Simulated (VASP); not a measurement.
## SnTe (rock salt): computed properties

All values below come from PBEsol GGA, VASP's PBE PAW potentials (set 64) (plane waves; VASP 6.6.1).

```json
{
 "space_group": "Fm-3m (225)",
 "cell": "a = 6.285 Å, b = 6.285 Å, c = 6.285 Å, α = 90.00°, β = 90.00°, γ = 90.00°",
 "volume_per_atom": "31.03 Å³/atom",
 "band gap (over mesh and band path)": "0.08 eV",
 "smallest direct gap (over mesh and band path)": "0.17 eV",
 "band_edge_character_without_spin_orbit_coupling": "indirect, L to L-W at 0.07",
 "band_gap_with_spin_orbit_coupling": "0.30 eV",
 "density": "6.59 g/cm³",
 "optical Γ-point spectrum": "34 (×3) cm⁻¹ (without LO–TO splitting)"
}
```

```cif
data_Sn4Te4
_chemical_formula_sum 'Sn4 Te4'
_space_group_name_H-M_alt 'Fm-3m'
_space_group_IT_number 225
_space_group_name_Hall '-F 4 2 3'
_cell_length_a 6.28508
_cell_length_b 6.28508
_cell_length_c 6.28508
_cell_angle_alpha 90.000
_cell_angle_beta 90.000
_cell_angle_gamma 90.000
loop_
_atom_site_label
_atom_site_type_symbol
_atom_site_symmetry_multiplicity
_atom_site_Wyckoff_symbol
_atom_site_fract_x
_atom_site_fract_y
_atom_site_fract_z
_atom_site_occupancy
Sn1 Sn 4 a 0.00000 0.00000 0.00000 1
Te1 Te 4 b 0.50000 0.50000 0.50000 1
```
(The calculation used a cell of 2 atoms; values per cell refer to that cell.)

Measured: a 6.316 Å (computed value off by -0.5 %), as given by Ayanesh Maiti et al., Applied Physics Letters (2022), arXiv:2109.01420. The calculation is for a static lattice, while the measured a holds thermal and zero-point effects, which are part of the difference.  Unless said otherwise, spin-orbit coupling is left out, though it shifts the bands of the heavy elements here.

The compound is SnTe in the rock salt structure, which distorts at low temperature. It was relaxed first. Symmetry was kept, so distortions that lower it aren't found. The optical modes leave out the long-range electric field, which lifts the longitudinal mode well above the two transverse ones in this polar crystal. The soft transverse mode is also sensitive to the k-mesh (8×8×8 here).
